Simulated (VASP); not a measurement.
# TaAu (C2/m) in VASP: single point with PBEsol

Aim: the single point of TaAu with PBEsol.

Program: VASP 6.6.1. These are calculated values, not measurements. Logs are shortened: lines on timing, memory, paths and dates and some standing lists are left out, and cuts for length are marked.

## Step 1: The cell of the first run

It takes space group C2/m (No. 12, monoclinic). Conventional cell: a = 5.002 Å, b = 2.888 Å, c = 19.286 Å, α = 90.00°, β = 94.91°, γ = 90.00°. Au (site symmetry m) has 4 Ta at 2.83 to 3.78 Å and 9 Au at 2.89 Å within 3.8 Å. Within 3.8 Å of Au (site symmetry m) lie 12 Au at 2.89 Å. Ta (site symmetry m) has 4 Au at 2.83 to 3.78 Å and 10 Ta at 2.84 to 3.50 Å within 3.8 Å. Within 3.7 Å of Ta (site symmetry m) lie 14 Ta at 2.84 to 3.50 Å.

## Step 2: Single point, PBEsol

File INCAR:

```
SYSTEM = TaAu
  PREC = Accurate
  ENCUT = 400
  EDIFF = 1E-6
  ISMEAR = 0
  SIGMA = 0.1
  LREAL = .False.
  LASPH = .True.
  NELM = 120
  ALGO = Normal
  ISIF = 2
  LWAVE = .False.
  LCHARG = .False.
  GGA = PS
  NBANDS = 74
  GGA_COMPAT = .False.
```

File KPOINTS:

```
Automatic mesh
0
Gamma
  12 12 2
  0 0 0
```

File POSCAR:

```
TaAu
1.0
    2.8877312819      0.0000000000      0.0000000000
   -1.4438656410      2.5008486494      0.0000000000
   14.4233484502      8.3273241103     19.2152340505
Au Ta
4 4
Direct
    0.4933771141      0.2466885570      0.0260210205
    0.3428716930      0.1714358465      0.1487269273
    0.1923662718      0.0961831359      0.2714328341
    0.0418608507      0.0209304253      0.3941387409
    0.0418608507      0.0209304253      0.5191387409
    0.1923662718      0.0961831359      0.6464328341
    0.3428716930      0.1714358465      0.7737269273
    0.4933771141      0.2466885570      0.9010210205
```

Potentials or basis: VASP PAW PBE potentials, release 64 (Au_sv_GW, Ta_sv_GW).

Launch:

```console
$ cat potpaw_PBE.64/Au_sv_GW/POTCAR potpaw_PBE.64/Ta_sv_GW/POTCAR > POTCAR
$ mpirun -np 1 vasp_std > vasp.out
```

OUTCAR:

```text
SYSTEM = TaAu
   PREC = Accurate
   ENCUT = 400
   EDIFF = 1E-6
   ISMEAR = 0
   LREAL = .False.
   LASPH = .True.
   NELM = 120
   ISIF = 2
   GGA = PS

 ion  position               nearest neighbor table
   1  0.493  0.247  0.026-   8 2.83   8 2.83   2 2.89   2 2.89   2 2.89   8 3.18
   2  0.343  0.171  0.149-   1 2.89   3 2.89   1 2.89   3 2.89   3 2.89   1 2.89
   3  0.192  0.096  0.271-   4 2.89   4 2.89   2 2.89   2 2.89   2 2.89   4 2.89
   4  0.042  0.021  0.394-   5 2.83   5 2.83   3 2.89   3 2.89   3 2.89   5 3.18
   5  0.042  0.021  0.519-   4 2.83   4 2.83   6 2.84   6 2.84   4 3.18
   6  0.192  0.096  0.646-   5 2.84   7 2.84   7 2.84   5 2.84
   7  0.343  0.171  0.774-   8 2.84   6 2.84   6 2.84   8 2.84
   8  0.493  0.247  0.901-   1 2.83   1 2.83   7 2.84   7 2.84   1 3.18

  LATTYP: Found a base centered monoclinic cell.
 ALAT       =     5.0016972988
 B/A-ratio  =     0.5773502692
 C/A-ratio  =     3.8558727294
 COS(beta)  =    -0.0855316901

  Lattice vectors:

 A1 = (  -2.8877312819,   0.0000000000,   0.0000000000)
 A2 = (  -1.4438656409,  -2.5008486494,   0.0000000000)
 A3 = (   1.4285576818,   0.8247781621,  19.2152340505)

Analysis of symmetry for initial positions (statically):
=====================================================================
 Subroutine PRICEL returns:
 Original cell was already a primitive cell.

 Routine SETGRP: Setting up the symmetry group for a
 base centered monoclinic supercell.

 Subroutine GETGRP returns: Found  4 space group operations
 (whereof  2 operations were pure point group operations)
 out of a pool of  4 trial point group operations.

The static configuration has the point symmetry C_1h.
 The point group associated with its full space group is C_2h.

Analysis of symmetry for dynamics (positions and initial velocities):
=====================================================================
 Subroutine PRICEL returns:
 Original cell was already a primitive cell.

 Routine SETGRP: Setting up the symmetry group for a
 base centered monoclinic supercell.

 Subroutine GETGRP returns: Found  4 space group operations
 (whereof  2 operations were pure point group operations)
 out of a pool of  4 trial point group operations.

The dynamic configuration has the point symmetry C_1h.
 The point group associated with its full space group is C_2h.

 Subroutine INISYM returns: Found  4 space group operations
 (whereof  2 operations are pure point group operations),
 and found     1 'primitive' translations

----------------------------------------------------------------------------------------

                                     Primitive cell

  volume of cell :     138.7682

  direct lattice vectors                    reciprocal lattice vectors
     2.887731282  0.000000000  0.000000000     0.346292609  0.199932131 -0.346579105
    -1.443865641  2.500848649  0.000000000     0.000000000  0.399864262 -0.173289553
    14.423348450  8.327324110 19.215234051     0.000000000  0.000000000  0.052042041

  length of vectors
     2.887731282  2.887731282 25.428380345     0.529158298  0.435798918  0.052042041

  position of ions in fractional coordinates (direct lattice)
     0.493377114  0.246688557  0.026021021
     0.342871693  0.171435847  0.148726927
     0.192366272  0.096183136  0.271432834
     0.041860851  0.020930425  0.394138741
     0.041860851  0.020930425  0.519138741
     0.192366272  0.096183136  0.646432834
     0.342871693  0.171435847  0.773726927
     0.493377114  0.246688557  0.901021020

  ion indices of the primitive-cell ions
   primitive index   ion index
                 1           1
                 2           2
                 3           3
                 4           4
                 5           5
                 6           6
                 7           7
                 8           8

----------------------------------------------------------------------------------------

 KPOINTS: Automatic mesh

Automatic generation of k-mesh.
 Grid dimensions read from file:
 generate k-points for:   12   12    2

 Generating k-lattice:

  Cartesian coordinates                     Fractional coordinates (reciprocal lattice)
     0.028857717  0.016661011 -0.028881592     0.083333333 -0.000000000  0.000000000
     0.000000000  0.033322022 -0.014440796     0.000000000  0.083333333  0.000000000
     0.000000000  0.000000000  0.026021021     0.000000000  0.000000000  0.500000000

  Length of vectors
     0.044096525  0.036316577  0.026021021

  Shift w.r.t. Gamma in fractional coordinates (k-lattice)
     0.000000000  0.000000000  0.000000000

 Subroutine IBZKPT returns following result:
 ===========================================

 Found     86 irreducible k-points:

 Following reciprocal coordinates:
            Coordinates               Weight
  0.000000  0.000000  0.000000      1.000000
  0.083333 -0.000000 -0.000000      2.000000
  0.166667 -0.000000 -0.000000      2.000000
  0.250000  0.000000 -0.000000      2.000000
  0.333333  0.000000 -0.000000      2.000000
  0.416667  0.000000 -0.000000      2.000000
[... 16 lines left out ...]
  0.166667  0.250000 -0.000000      4.000000
  0.250000  0.250000 -0.000000      4.000000
 [... further k-points ...]
   k-points           NKPTS =     86   k-points in BZ     NKDIM =     86   number of bands    NBANDS=     74
   number of dos      NEDOS =    301   number of ions     NIONS =      8
   total plane-waves  NPLWV =  67200
   dimension x,y,z NGX =    20 NGY =   20 NGZ =  168
   dimension x,y,z NGXF=    40 NGYF=   40 NGZF=  336
   ions per type =               4   4
   NGX,Y,Z   is equivalent  to a cutoff of  11.51, 11.51, 10.98 a.u.
   NGXF,Y,Z  is equivalent  to a cutoff of  23.03, 23.03, 21.97 a.u.
 SYSTEM =  TaAu
   PREC   = accura    normal or accurate (medium, high low for compatibility)
   ISTART =      0    job   : 0-new  1-cont  2-samecut
   ICHARG =      2    charge: 1-file 2-atom 10-const
   ISPIN  =      1    spin polarized calculation?
   LNONCOLLINEAR =      F non collinear calculations
   LSORBIT =      F    spin-orbit coupling
   LASPH  =      T    aspherical Exc in radial PAW
   ENCUT  =  400.0 eV  29.40 Ry    5.42 a.u.   4.71  4.71 41.47*2*pi/ulx,y,z
   NELM   =    120;   NELMIN=  2; NELMDL= -5     # of ELM steps
   EDIFF  = 0.1E-05   stopping-criterion for ELM
   LREAL  =      F    real-space projection
   EDIFFG = 0.1E-04   stopping-criterion for IOM
   NSW    =      0    number of steps for IOM
   IBRION =     -1    ionic relax: 0-MD 1-quasi-New 2-CG
   NFREE  =      0    steps in history (QN), initial steepest desc. (CG)
   ISIF   =      2    stress and relaxation
   ISYM   =      2    0-nonsym 1-usesym 2-fastsym
   POTIM  = 0.5000    time-step for ionic-motion
   TEBEG  =    0.0;   TEEND  =   0.0 temperature during run
   PSTRESS=    0.0 pullay stress
   NELECT =     128.0000    total number of electrons
   NUPDOWN=      -1.0000    fix difference up-down
   EMIN   =  10.00;   EMAX   =-10.00  energy-range for DOS
   EFERMI =   0.00;   METHOD = LEGACY
   ISMEAR =     0;   SIGMA  =   0.10  broadening in eV -4-tet -1-fermi 0-gaus
   EFERMI_NEDOS =   21; number of points for ismear=-14 and -15
   IALGO  =     38    algorithm
   IMIX   =      4    mixing-type and parameters
     AMIX     =   0.40;   BMIX     =  1.00
     AMIX_MAG =   1.60;   BMIX_MAG =  1.00
  volume/ion in A,a.u.               =      17.35       117.06
  Fermi-wavevector in a.u.,A,eV,Ry     =   1.593608  3.011483 34.553176  2.539587
  Thomas-Fermi vector in A             =   2.691812
   LORBIT       =      0    0 simple, 1 ext, 2 COOP (PROOUT), +10 PAW based schemes
   GGA     = PS    functional components
   LHFCALC =     F    Hartree Fock is set to
   AEXX    =    0.0000 exact exchange contribution
   IVDW    =     0    specifies the selected vdW correction
   LEPSILON=     F    determine dielectric tensor
   LRPA    =     F    only Hartree local field effects (RPA)
 non-spin polarized calculation
 Gauss-broadening in eV      SIGMA  =   0.10
  energy-cutoff  :      400.00
  volume of cell :      138.77
 maximum number of plane-waves:      2547
   NGX =  9   NGY =  9   NGZ = 83

 number of electron     128.0000006 magnetization

 Free energy of the ion-electron system (eV)
  ---------------------------------------------------
  ext. energy  EPLUGINS =         0.00000000
  ---------------------------------------------------
  free energy    TOTEN  =       -73.11901050 eV

  energy without entropy =      -73.09075033  energy(sigma->0) =      -73.10488042

 E-fermi :   9.8958     XC(G=0): -13.3888

 val. band max:        9.8949044979   @ k =   0.1667   0.5000  -0.0000
 cond. band min:       9.9021289925   @ k =   0.3333   0.0000   0.5000
 fundamental gap:      0.0072244946
 Fermi energy:         9.8958404143

 k-point     1 :       0.0000    0.0000    0.0000
  band No.  band energies     occupation
      1     -96.2037      2.00000
      2     -96.2036      2.00000
      3     -95.8056      2.00000
      4     -95.7992      2.00000
      5     -57.7423      2.00000
      6     -57.7418      2.00000
[... 66 lines left out ...]
     73      11.8510      0.00000
     74      12.9828      0.00000

 k-point     2 :       0.0833   -0.0000   -0.0000
  band No.  band energies     occupation
      1     -96.2030      2.00000
      2     -96.2030      2.00000
      3     -95.8049      2.00000
      4     -95.7986      2.00000
      5     -57.7362      2.00000
      6     -57.7358      2.00000
[... 66 lines left out ...]
     73      11.8259      0.00000
     74      12.9202      0.00000

 k-point     3 :       0.1667   -0.0000   -0.0000
  band No.  band energies     occupation
      1     -96.2015      2.00000
      2     -96.2013      2.00000
      3     -95.8030      2.00000
      4     -95.7973      2.00000
      5     -57.7198      2.00000
      6     -57.7194      2.00000
[... 1606 lines left out ...]
     73      13.7124      0.00000
     74      14.6282      0.00000

 k-point    24 :       0.2500    0.2500   -0.0000
  band No.  band energies     occupation
      1     -96.1953      2.00000
      2     -96.1952      2.00000
      3     -95.7951      2.00000
      4     -95.7929      2.00000
      5     -57.6508      2.00000
      6     -57.6507      2.00000
[... 66 lines left out ...]
     73      13.9319      0.00000
     74      14.1272      0.00000

 [... further k-points ...]

------------------------ aborting loop because EDIFF is reached ----------------------------------------

  FORCE on cell =-STRESS in cart. coord.  units (eV):
  Direction    XX          YY          ZZ          XY          YZ          ZX
  --------------------------------------------------------------------------------------
  -------------------------------------------------------------------------------------
  Total       -2.2896885      2.3764807     -3.6782965     -4.0410210     -0.6047604     -1.0474754
  in kB      -26.4360834     27.4381612    -42.4685522    -46.6564644     -6.9823898    -12.0938496
  external PRESSURE =     -13.8221581 kB  Pullay stress =       0.0000000 kB

 VOLUME and BASIS-vectors are now :
 -----------------------------------------------------------------------------
  energy-cutoff  :      400.00
  volume of cell :      138.77
      direct lattice vectors                 reciprocal lattice vectors
     2.887731282  0.000000000  0.000000000     0.346292609  0.199932131 -0.346579105
    -1.443865641  2.500848649  0.000000000     0.000000000  0.399864262 -0.173289553
    14.423348450  8.327324110 19.215234051     0.000000000  0.000000000  0.052042041

 POSITION                                       TOTAL-FORCE (eV/Angst)
 -----------------------------------------------------------------------------------
      1.44387      0.83362      0.50000        -0.228962     -0.132191     -0.375945
      2.88773      1.66723      2.85782        -0.011730     -0.006772      0.034331
      4.33160      2.50085      5.21565         0.011730      0.006772     -0.034331
      5.77546      3.33446      7.57347         0.228962      0.132191      0.375945
      7.57838      4.37538      9.97537        -0.248262     -0.143334     -0.190992
      9.74035      5.62360     12.42136        -0.006780     -0.003915      0.049827
     11.90232      6.87181     14.86734         0.006780      0.003915     -0.049827
     14.06430      8.12002     17.31333         0.248262      0.143334      0.190992
 -----------------------------------------------------------------------------------
    total drift:                                0.000109      0.000065     -0.000023

  FREE ENERGIE OF THE ION-ELECTRON SYSTEM (eV)
  ---------------------------------------------------
  free  energy   TOTEN  =       -73.1190105019 eV

  energy  without entropy=      -73.0907503349  energy(sigma->0) =      -73.10488042
```

It took 41 min on 1 thread of AMD EPYC 9R45 (Zen 5), shared host; peak memory 0.55 GiB.

Results:

```yaml
Free_energy: -73.1190 eV
Pressure: -1.4 GPa
Largest_force: 0.460 eV/Å
Band_gap_on_the_k_mesh: zero (bands 64 and 65 overlap by 1.77 eV)
```

Forces in eV/Å, atoms in the order of the input:
```
Au  -0.229 -0.132 -0.376
Au  -0.012 -0.007  0.034
Au   0.012  0.007 -0.034
Au   0.229  0.132  0.376
Ta  -0.248 -0.143 -0.191
Ta  -0.007 -0.004  0.050
Ta   0.007  0.004 -0.050
Ta   0.248  0.143  0.191
```

Stress tensor (GPa, compression positive):
```
-2.64 -4.67 -1.21
-4.67  2.74 -0.70
-1.21 -0.70 -4.25
```

Levels at points of the mesh, in eV from the Fermi level:
```tsv
k point	band 60	band 61	band 62	band 63	band 64	band 65	band 66	band 67	band 68	band 69
(0.00, 0.00, 0.00)	-2.25	-1.21	-0.94	-0.72	0.08	0.37	0.66	0.82	1.05	1.16
(0.50, 0.00, 0.00)	-0.44	-0.31	0.57	0.57	0.81	0.90	0.98	1.20	1.78	2.23
(0.00, 0.50, 0.00)	-1.56	-0.97	-0.18	0.40	0.52	0.88	0.97	1.42	1.70	2.81
(0.00, 0.00, 0.50)	-2.24	-1.15	-0.94	-0.65	-0.06	0.37	0.66	0.82	1.05	1.16
(0.50, 0.00, 0.50)	-1.11	0.03	0.58	0.65	0.66	0.96	0.97	1.20	1.77	2.28
(0.00, 0.50, 0.50)	-1.67	-0.67	-0.26	0.16	0.77	0.84	0.92	1.41	1.69	2.80
```

Caveat: the stress differs along the axes, from -4 to 3 GPa; the PAW data sets were made with another functional, which shifts forces and pressure a little; spin-orbit coupling is left out, which moves the levels of the heavy elements.
